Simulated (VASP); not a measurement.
# GaIr (P4/mmm) in VASP: notebook

The runs below take GaIr through single point, with r2SCAN.

Everything below comes from runs of VASP 6.6.1. Logs are shortened: lines on timing, memory, paths and dates and some standing lists are left out, and cuts for length are marked.

## 1. The cell of the first run

Symmetry: P4/mmm, No. 123, tetragonal system. The conventional cell has a = 2.929 Å, b = 2.929 Å, c = 2.854 Å, α = 90.00°, β = 90.00°, γ = 90.00°. Ga (site symmetry 4/mmm) has 8 Ir at 2.52 Å and 6 Ga at 2.85 to 2.93 Å within 3.3 Å. Ir (site symmetry 4/mmm) has 8 Ga at 2.52 Å and 6 Ir at 2.85 to 2.93 Å within 3.3 Å.

## 2. Single point, r2SCAN (strain -0.025 along x and y, -0.050 along z)

File POSCAR:

```
GaIr
1.0
    2.9289000000      0.0000000000      0.0000000000
    0.0000000000      2.9289000000      0.0000000000
    0.0000000000      0.0000000000      2.8538000000
Ga Ir
1 1
Direct
    0.0000000000      0.0000000000      0.0000000000
    0.5000000000      0.5000000000      0.5000000000
```

File INCAR.step1:

```
ALGO = Normal ; EDIFF = 1E-4
ENCUT = 520 ; GGA = PE
ISMEAR = 0 ; LASPH = T
LCHARG = F ; LREAL = F
LWAVE = T ; NBANDS = 18
NELM = 80 ; PREC = Accurate
SIGMA = 0.15
```

File INCAR.step2:

```
ALGO = Normal ; EDIFF = 1E-6
ENCUT = 520 ; ISIF = 2
ISMEAR = 0 ; ISTART = 1
LASPH = T ; LCHARG = F
LMIXTAU = T ; LREAL = F
LWAVE = F ; METAGGA = R2SCAN
NBANDS = 18 ; NELM = 80
PREC = Accurate ; SIGMA = 0.15
```

File KPOINTS:

```
k-points
0
Gamma
  16 16 16
```

Potentials or basis: VASP PAW PBE potentials, release 64 (Ga_d, Ir).

Started as:

```bash
$ cat potpaw_PBE.64/Ga_d/POTCAR potpaw_PBE.64/Ir/POTCAR > POTCAR
$ cp INCAR.step1 INCAR
$ mpirun -np 1 vasp_std > vasp.out
$ cp INCAR.step2 INCAR
$ mpirun -np 1 vasp_std > vasp.out
```

OUTCAR:

```text
EDIFF = 1E-6
   ENCUT = 520
   ISIF = 2
   ISMEAR = 0
   ISTART = 1
   LASPH = T
   LREAL = F
   METAGGA = R2SCAN
   NELM = 80
   PREC = Accurate

 ion  position               nearest neighbor table
   1  0.000  0.000  0.000-   2 2.52   2 2.52   2 2.52   2 2.52   2 2.52   2 2.52   2 2.52   2 2.52

   2  0.500  0.500  0.500-   1 2.52   1 2.52   1 2.52   1 2.52   1 2.52   1 2.52   1 2.52   1 2.52

  LATTYP: Found a simple tetragonal cell.
 ALAT       =     2.9289000000
 C/A-ratio  =     0.9743589744

  Lattice vectors:

 A1 = (   2.9289000000,   0.0000000000,   0.0000000000)
 A2 = (   0.0000000000,   2.9289000000,   0.0000000000)
 A3 = (   0.0000000000,   0.0000000000,   2.8538000000)

Analysis of symmetry for initial positions (statically):
=====================================================================
 Subroutine PRICEL returns:
 Original cell was already a primitive cell.

 Routine SETGRP: Setting up the symmetry group for a
 simple tetragonal supercell.

 Subroutine GETGRP returns: Found 16 space group operations
 (whereof 16 operations were pure point group operations)
 out of a pool of 16 trial point group operations.

The static configuration has the point symmetry D_4h.

Analysis of symmetry for dynamics (positions and initial velocities):
=====================================================================
 Subroutine PRICEL returns:
 Original cell was already a primitive cell.

 Routine SETGRP: Setting up the symmetry group for a
 simple tetragonal supercell.

 Subroutine GETGRP returns: Found 16 space group operations
 (whereof 16 operations were pure point group operations)
 out of a pool of 16 trial point group operations.

The dynamic configuration has the point symmetry D_4h.

 Subroutine INISYM returns: Found 16 space group operations
 (whereof 16 operations are pure point group operations),
 and found     1 'primitive' translations

----------------------------------------------------------------------------------------

                                     Primitive cell

  volume of cell :      24.4812

  direct lattice vectors                    reciprocal lattice vectors
     2.928900000  0.000000000  0.000000000     0.341425108  0.000000000  0.000000000
     0.000000000  2.928900000  0.000000000     0.000000000  0.341425108  0.000000000
     0.000000000  0.000000000  2.853800000     0.000000000  0.000000000  0.350409980

  length of vectors
     2.928900000  2.928900000  2.853800000     0.341425108  0.341425108  0.350409980

  position of ions in fractional coordinates (direct lattice)
     0.000000000  0.000000000  0.000000000
     0.500000000  0.500000000  0.500000000

  ion indices of the primitive-cell ions
   primitive index   ion index
                 1           1
                 2           2

----------------------------------------------------------------------------------------

 KPOINTS: k-points

Automatic generation of k-mesh.
 Grid dimensions read from file:
 generate k-points for:   16   16   16

 Generating k-lattice:

  Cartesian coordinates                     Fractional coordinates (reciprocal lattice)
     0.021339069  0.000000000  0.000000000     0.062500000  0.000000000  0.000000000
     0.000000000  0.021339069  0.000000000     0.000000000  0.062500000  0.000000000
     0.000000000  0.000000000  0.021900624     0.000000000  0.000000000  0.062500000

  Length of vectors
     0.021339069  0.021339069  0.021900624

  Shift w.r.t. Gamma in fractional coordinates (k-lattice)
     0.000000000  0.000000000  0.000000000

 Subroutine IBZKPT returns following result:
 ===========================================

 Found    405 irreducible k-points:

 Following reciprocal coordinates:
            Coordinates               Weight
  0.000000  0.000000  0.000000      1.000000
  0.062500  0.000000  0.000000      4.000000
  0.125000  0.000000  0.000000      4.000000
  0.187500  0.000000  0.000000      4.000000
  0.250000  0.000000  0.000000      4.000000
  0.312500  0.000000  0.000000      4.000000
[... 16 lines left out ...]
[... 51 lines left out ...]
      6      -0.9767      2.00000
[... 10 lines left out ...]
     17      28.7172      0.00000
     18      29.4556      0.00000

 k-point     7 :       0.3750    0.0000    0.0000
  band No.  band energies     occupation
      1      -4.8432      2.00000
      2      -4.6455      2.00000
      3      -4.6052      2.00000
      4      -4.5886      2.00000
      5      -4.5032      2.00000
      6      -0.1204      2.00000
[... 10 lines left out ...]
     17      27.2334      0.00000
     18      27.9380      0.00000

 k-point     8 :       0.4375    0.0000    0.0000
  band No.  band energies     occupation
      1      -4.8305      2.00000
      2      -4.6108      2.00000
      3      -4.6102      2.00000
      4      -4.5942      2.00000
      5      -4.4981      2.00000
      6       0.8143      2.00000
[... 10 lines left out ...]
     17      25.7079      0.00000
     18      26.3923      0.00000
[... 229 lines left out ...]
     17      28.3078      0.00000
     18      30.0286      0.00000

 k-point    20 :       0.2500    0.1250    0.0000
  band No.  band energies     occupation
      1      -4.8612      2.00000
      2      -4.7278      2.00000
      3      -4.6260      2.00000
      4      -4.5856      2.00000
      5      -4.5264      2.00000
      6      -1.3667      2.00000
[... 10 lines left out ...]
     17      28.2771      0.00000
     18      30.7163      0.00000

 k-point    21 :       0.3125    0.1250    0.0000
  band No.  band energies     occupation
      1      -4.8413      2.00000
      2      -4.6676      2.00000
      3      -4.6425      2.00000
      4      -4.5955      2.00000
      5      -4.5258      2.00000
      6      -0.6458      2.00000
[... 10 lines left out ...]
     17      26.6374      0.00000
     18      29.4505      0.00000

 k-point    22 :       0.3750    0.1250    0.0000
  band No.  band energies     occupation
      1      -4.8248      2.00000
      2      -4.6563      2.00000
      3      -4.6161      2.00000
      4      -4.6034      2.00000
      5      -4.5258      2.00000
      6       0.1882      2.00000
[... 10 lines left out ...]
     17      26.6671      0.00000
     18      27.9758      0.00000

 k-point    23 :       0.4375    0.1250    0.0000
  band No.  band energies     occupation
      1      -4.8139      2.00000
      2      -4.6646      2.00000
      3      -4.6085      2.00000
      4      -4.5825      2.00000
      5      -4.5261      2.00000
      6       1.1087      2.00000
[... 10 lines left out ...]
     17      26.5880      0.00000
     18      26.8588      0.00000

 k-point    24 :       0.5000    0.1250    0.0000
  band No.  band energies     occupation
      1      -4.8100      2.00000
      2      -4.6675      2.00000
      3      -4.6102      2.00000
      4      -4.5708      2.00000
      5      -4.5262      2.00000
      6       1.9856      2.00000
[... 10 lines left out ...]
     17      25.6955      0.00000
     18      26.9506      0.00000

 [... further k-points ...]

------------------------ aborting loop because EDIFF is reached ----------------------------------------

  FORCE on cell =-STRESS in cart. coord.  units (eV):
  Direction    XX          YY          ZZ          XY          YZ          ZX
  --------------------------------------------------------------------------------------
  -------------------------------------------------------------------------------------
  Total        6.2337986      6.2337986      7.1720873      0.0000000      0.0000000      0.0000000
  in kB      407.9723475    407.9723475    469.3788643      0.0000000      0.0000000      0.0000000
  external PRESSURE =     428.4411864 kB  Pullay stress =       0.0000000 kB

 VOLUME and BASIS-vectors are now :
 -----------------------------------------------------------------------------
  energy-cutoff  :      520.00
  volume of cell :       24.48
      direct lattice vectors                 reciprocal lattice vectors
     2.928900000  0.000000000  0.000000000     0.341425108  0.000000000  0.000000000
     0.000000000  2.928900000  0.000000000     0.000000000  0.341425108  0.000000000
     0.000000000  0.000000000  2.853800000     0.000000000  0.000000000  0.350409980

 POSITION                                       TOTAL-FORCE (eV/Angst)
 -----------------------------------------------------------------------------------
      0.00000      0.00000      0.00000         0.000000      0.000000      0.000000
      1.46445      1.46445      1.42690         0.000000      0.000000      0.000000
 -----------------------------------------------------------------------------------
    total drift:                                0.000000      0.000000     -0.000000

  FREE ENERGIE OF THE ION-ELECTRON SYSTEM (eV)
  ---------------------------------------------------
  free  energy   TOTEN  =       -64.3139042795 eV

  energy  without entropy=      -64.3057776353  energy(sigma->0) =      -64.30984096
```

Run time: 4.4 min. Hardware: 1 thread of AMD EPYC 9R45 (Zen 5), shared host; peak memory 0.27 GiB.

Results:

```yaml
Free_energy: -64.3139 eV
Pressure: 42.8 GPa
Band_gap_on_the_k_mesh: zero (bands 11 and 12 overlap by 1.10 eV)
```

Stress tensor (GPa, compression positive):
```
40.80  0.00  0.00
 0.00 40.80  0.00
 0.00  0.00 46.94
```

Caveat: the cell differs from its parent crystal (strain -0.025 along x and y, -0.050 along z); the stress differs along the axes, from 41 to 47 GPa; the PAW data sets were made with another functional, which shifts forces and pressure a little; spin-orbit coupling is left out, which moves the levels of the heavy elements.

## 3. Single point, r2SCAN (strain +0.000 along x and y, -0.025 along z)

File POSCAR:

```
GaIr
1.0
    3.0040000000      0.0000000000      0.0000000000
    0.0000000000      3.0040000000      0.0000000000
    0.0000000000      0.0000000000      2.9289000000
Ga Ir
1 1
Direct
    0.0000000000      0.0000000000      0.0000000000
    0.5000000000      0.5000000000      0.5000000000
```

File INCAR.step1:

```
ALGO     = Normal         # electronic algorithm
EDIFF    = 1E-4           # SCF threshold, eV
ENCUT    = 520            # plane-wave cutoff, eV
GGA      = PE             # functional
ISMEAR   = 0              # smearing method
LASPH    = T              # aspherical terms in the spheres
LCHARG   = F              # write CHGCAR
LREAL    = F              # projectors in reciprocal space
LWAVE    = T              # write WAVECAR
NBANDS   = 18             # bands
NELM     = 60             # most SCF steps
PREC     = Accurate       # precision mode
SIGMA    = 0.15           # smearing width, eV
```

File INCAR.step2:

```
ALGO     = Normal         # electronic algorithm
EDIFF    = 1E-6           # SCF threshold, eV
ENCUT    = 520            # plane-wave cutoff, eV
ISIF     = 2              # what is computed and relaxed
ISMEAR   = 0              # smearing method
ISTART   = 1            
LASPH    = T              # aspherical terms in the spheres
LCHARG   = F              # write CHGCAR
LMIXTAU  = T            
LREAL    = F              # projectors in reciprocal space
LWAVE    = F              # write WAVECAR
METAGGA  = R2SCAN         # meta-GGA
NBANDS   = 18             # bands
NELM     = 60             # most SCF steps
PREC     = Accurate       # precision mode
SIGMA    = 0.15           # smearing width, eV
```

KPOINTS is that of step 2.

Potentials or basis: VASP PAW PBE potentials, release 64 (Ga_d, Ir).

Started as:

```bash
$ cat potpaw_PBE.64/Ga_d/POTCAR potpaw_PBE.64/Ir/POTCAR > POTCAR
$ cp INCAR.step1 INCAR
$ mpirun -np 1 vasp_std > vasp.out
$ cp INCAR.step2 INCAR
$ mpirun -np 1 vasp_std > vasp.out
```

Wall time 20 min (1 thread of Oxide Virtual Turin-like, shared host); peak memory 0.28 GiB.

The run converged. Its results:

```
Free energy            : -64.6490 eV
Pressure               : 14.2 GPa
Band gap on the k mesh : zero (bands 11 and 12 overlap by 0.96 eV)
```

Stress tensor (GPa, compression positive):
```
12.72  0.00  0.00
 0.00 12.72  0.00
 0.00  0.00 17.09
```

Levels at points of the mesh, in eV from the Fermi level:
```
           k point  band 8  band 9  band 10  band 11  band 12  band 13  band 14  band 15
(0.00, 0.00, 0.00)   -5.75   -1.85    -1.68    -1.68     3.75     3.75     4.60    10.50
(0.50, 0.00, 0.00)   -5.44   -4.26    -3.90    -1.64     0.11     8.97    11.69    11.74
(0.50, 0.50, 0.00)   -4.01   -4.01    -2.89    -2.89    -0.34     2.87     3.95     9.48
(0.00, 0.00, 0.50)   -5.32   -4.27    -4.27    -1.78     0.66     8.91    11.83    11.83
(0.50, 0.00, 0.50)   -3.96   -3.77    -3.18    -3.07    -0.14     3.33     4.01     8.84
(0.50, 0.50, 0.50)   -7.48   -1.43    -0.20     0.03     3.49     3.49     3.57     7.07
```

Caveat: the cell differs from its parent crystal (strain +0.000 along x and y, -0.025 along z); the cell stands under pressure; the PAW data sets were made with another functional, which shifts forces and pressure a little; spin-orbit coupling is left out, which moves the levels of the heavy elements.

## 4. Single point, r2SCAN (strain -0.025 along x and y, +0.050 along z)

File POSCAR:

```
GaIr
1.0
    2.9289000000      0.0000000000      0.0000000000
    0.0000000000      2.9289000000      0.0000000000
    0.0000000000      0.0000000000      3.1542000000
Ga Ir
1 1
Direct
    0.0000000000      0.0000000000      0.0000000000
    0.5000000000      0.5000000000      0.5000000000
```

File INCAR.step1:

```
  PREC = Accurate
  ENCUT = 520
  ISMEAR = 0
  SIGMA = 0.15
  LREAL = F
  LASPH = T
  NELM = 60
  NBANDS = 18
  GGA = PE
  ALGO = Normal
  EDIFF = 1E-4
  LWAVE = T
  LCHARG = F
```

File INCAR.step2:

```
  PREC = Accurate
  ENCUT = 520
  EDIFF = 1E-6
  ISMEAR = 0
  SIGMA = 0.15
  LREAL = F
  LASPH = T
  NELM = 60
  ALGO = Normal
  ISIF = 2
  LWAVE = F
  LCHARG = T
  METAGGA = R2SCAN
  LMIXTAU = T
  LELF = T
  LVHAR = T
  NBANDS = 18
  ISTART = 1
```

File KPOINTS:

```
regular mesh
0
Gamma
  16 16 16
```

Started as:

```bash
$ cat potpaw_PBE.64/Ga_d/POTCAR potpaw_PBE.64/Ir/POTCAR > POTCAR
$ cp INCAR.step1 INCAR
$ mpirun -np 1 vasp_std > vasp.out
$ cp INCAR.step2 INCAR
$ mpirun -np 1 vasp_std > vasp.out
```

Wall time 18 min (1 thread of Oxide Virtual Turin-like, shared host); peak memory 0.29 GiB.

Results (log left out):

| Item | Value |
| --- | --- |
| Free energy | -64.6900 eV |
| Pressure | 7.4 GPa |
| Band gap on the k mesh | zero (bands 11 and 12 overlap by 1.32 eV) |

Stress tensor (GPa, compression positive):
```
8.01 0.00 0.00
0.00 8.01 0.00
0.00 0.00 6.26
```

Levels at points of the mesh, in eV from the Fermi level:
| k point | band 9 | band 10 | band 11 | band 12 | band 13 | band 14 |
| --- | --- | --- | --- | --- | --- | --- |
| (0.00, 0.00, 0.00) | -1.42 | -1.42 | -1.02 | 2.80 | 5.18 | 5.18 |
| (0.50, 0.00, 0.00) | -4.28 | -3.35 | -1.33 | 1.16 | 8.91 | 10.86 |
| (0.50, 0.50, 0.00) | -3.16 | -2.98 | -2.98 | 0.57 | 4.20 | 4.25 |
| (0.00, 0.00, 0.50) | -3.27 | -3.27 | -1.01 | -0.34 | 9.58 | 12.14 |
| (0.50, 0.00, 0.50) | -3.33 | -2.53 | -2.21 | -0.14 | 3.22 | 4.06 |
| (0.50, 0.50, 0.50) | -1.09 | -0.08 | 0.63 | 3.80 | 3.91 | 3.91 |

Caveat: the cell differs from its parent crystal (strain -0.025 along x and y, +0.050 along z); the cell stands under pressure; the PAW data sets were made with another functional, which shifts forces and pressure a little; spin-orbit coupling is left out, which moves the levels of the heavy elements.

## 5. Single point, r2SCAN (strain +0.000 along x and y, +0.025 along z)

File POSCAR:

```
GaIr
1.0
    3.0040000000      0.0000000000      0.0000000000
    0.0000000000      3.0040000000      0.0000000000
    0.0000000000      0.0000000000      3.0791000000
Ga Ir
1 1
Direct
    0.0000000000      0.0000000000      0.0000000000
    0.5000000000      0.5000000000      0.5000000000
```

File INCAR.step1:

```
PREC = Accurate
ENCUT = 520
ISMEAR = 0
SIGMA = 0.15
LREAL = False
LASPH = True
NELM = 100
NBANDS = 18
GGA = PE
ALGO = Normal
EDIFF = 1E-4
LWAVE = True
LCHARG = False
```

File INCAR.step2:

```
PREC = Accurate
ENCUT = 520
EDIFF = 1E-7
ISMEAR = 0
SIGMA = 0.15
LREAL = False
LASPH = True
NELM = 100
ALGO = Normal
ISIF = 2
LWAVE = False
LCHARG = False
METAGGA = R2SCAN
LMIXTAU = True
NBANDS = 18
ISTART = 1
```

File KPOINTS:

```
Automatic mesh
0
Gamma
  16 16 16
```

Started as:

```bash
$ cat potpaw_PBE.64/Ga_d/POTCAR potpaw_PBE.64/Ir/POTCAR > POTCAR
$ cp INCAR.step1 INCAR
$ mpirun -np 1 vasp_std > vasp.out
$ cp INCAR.step2 INCAR
$ mpirun -np 1 vasp_std > vasp.out
```

Wall time 20 min (1 thread of Oxide Virtual Turin-like, shared host); peak memory 0.29 GiB.

Results (log left out):

| Item | Value |
| --- | --- |
| Free energy | -64.7113 eV |
| Pressure | 0.2 GPa |
| Band gap on the k mesh | zero (bands 11 and 12 overlap by 0.80 eV) |

Stress tensor (GPa, compression positive):
```
0.19 0.00 0.00
0.00 0.19 0.00
0.00 0.00 0.32
```

Levels at points of the mesh, in eV from the Fermi level:
| k point | band 9 | band 10 | band 11 | band 12 | band 13 | band 14 |
| --- | --- | --- | --- | --- | --- | --- |
| (0.00, 0.00, 0.00) | -1.63 | -1.63 | -1.50 | 3.51 | 4.31 | 4.31 |
| (0.50, 0.00, 0.00) | -4.02 | -3.71 | -1.57 | 0.46 | 8.99 | 11.20 |
| (0.50, 0.50, 0.00) | -3.51 | -2.94 | -2.94 | -0.03 | 3.24 | 3.68 |
| (0.00, 0.00, 0.50) | -3.68 | -3.68 | -1.46 | -0.02 | 9.14 | 11.48 |
| (0.50, 0.00, 0.50) | -3.56 | -2.79 | -2.68 | -0.22 | 2.86 | 3.64 |
| (0.50, 0.50, 0.50) | -1.46 | -0.15 | 0.06 | 3.51 | 3.53 | 3.53 |

Caveat: the cell differs from its parent crystal (strain +0.000 along x and y, +0.025 along z); the PAW data sets were made with another functional, which shifts forces and pressure a little; spin-orbit coupling is left out, which moves the levels of the heavy elements.

## 6. Overview

```tsv
cell	gap on the mesh (eV)	pressure (GPa)
a = 2.929, b = 2.929, c = 2.854 Å, 2 atoms	none	42.8
a = 3.004, b = 3.004, c = 2.929 Å, 2 atoms	none	14.2
a = 2.929, b = 2.929, c = 3.154 Å, 2 atoms	none	7.4
a = 3.004, b = 3.004, c = 3.079 Å, 2 atoms	none	0.2
```

Alike in all rows: task single point; level r2SCAN; potentials or basis VASP PAW PBE potentials, release 64 (Ga_d, Ir); no spin polarisation; k mesh 16 × 16 × 16; cutoff (eV) 520; smearing gaussian 0.15 eV.

Caveats: the PAW data sets were made with another functional, which shifts forces and pressure a little; spin-orbit coupling is left out, which moves the levels of the heavy elements; the cell stands under pressure (at least some runs); the stress differs along the axes, from 41 to 47 GPa (at least some runs).

Total energies depend on the potentials used, so only differences within one code and one set of settings carry meaning.
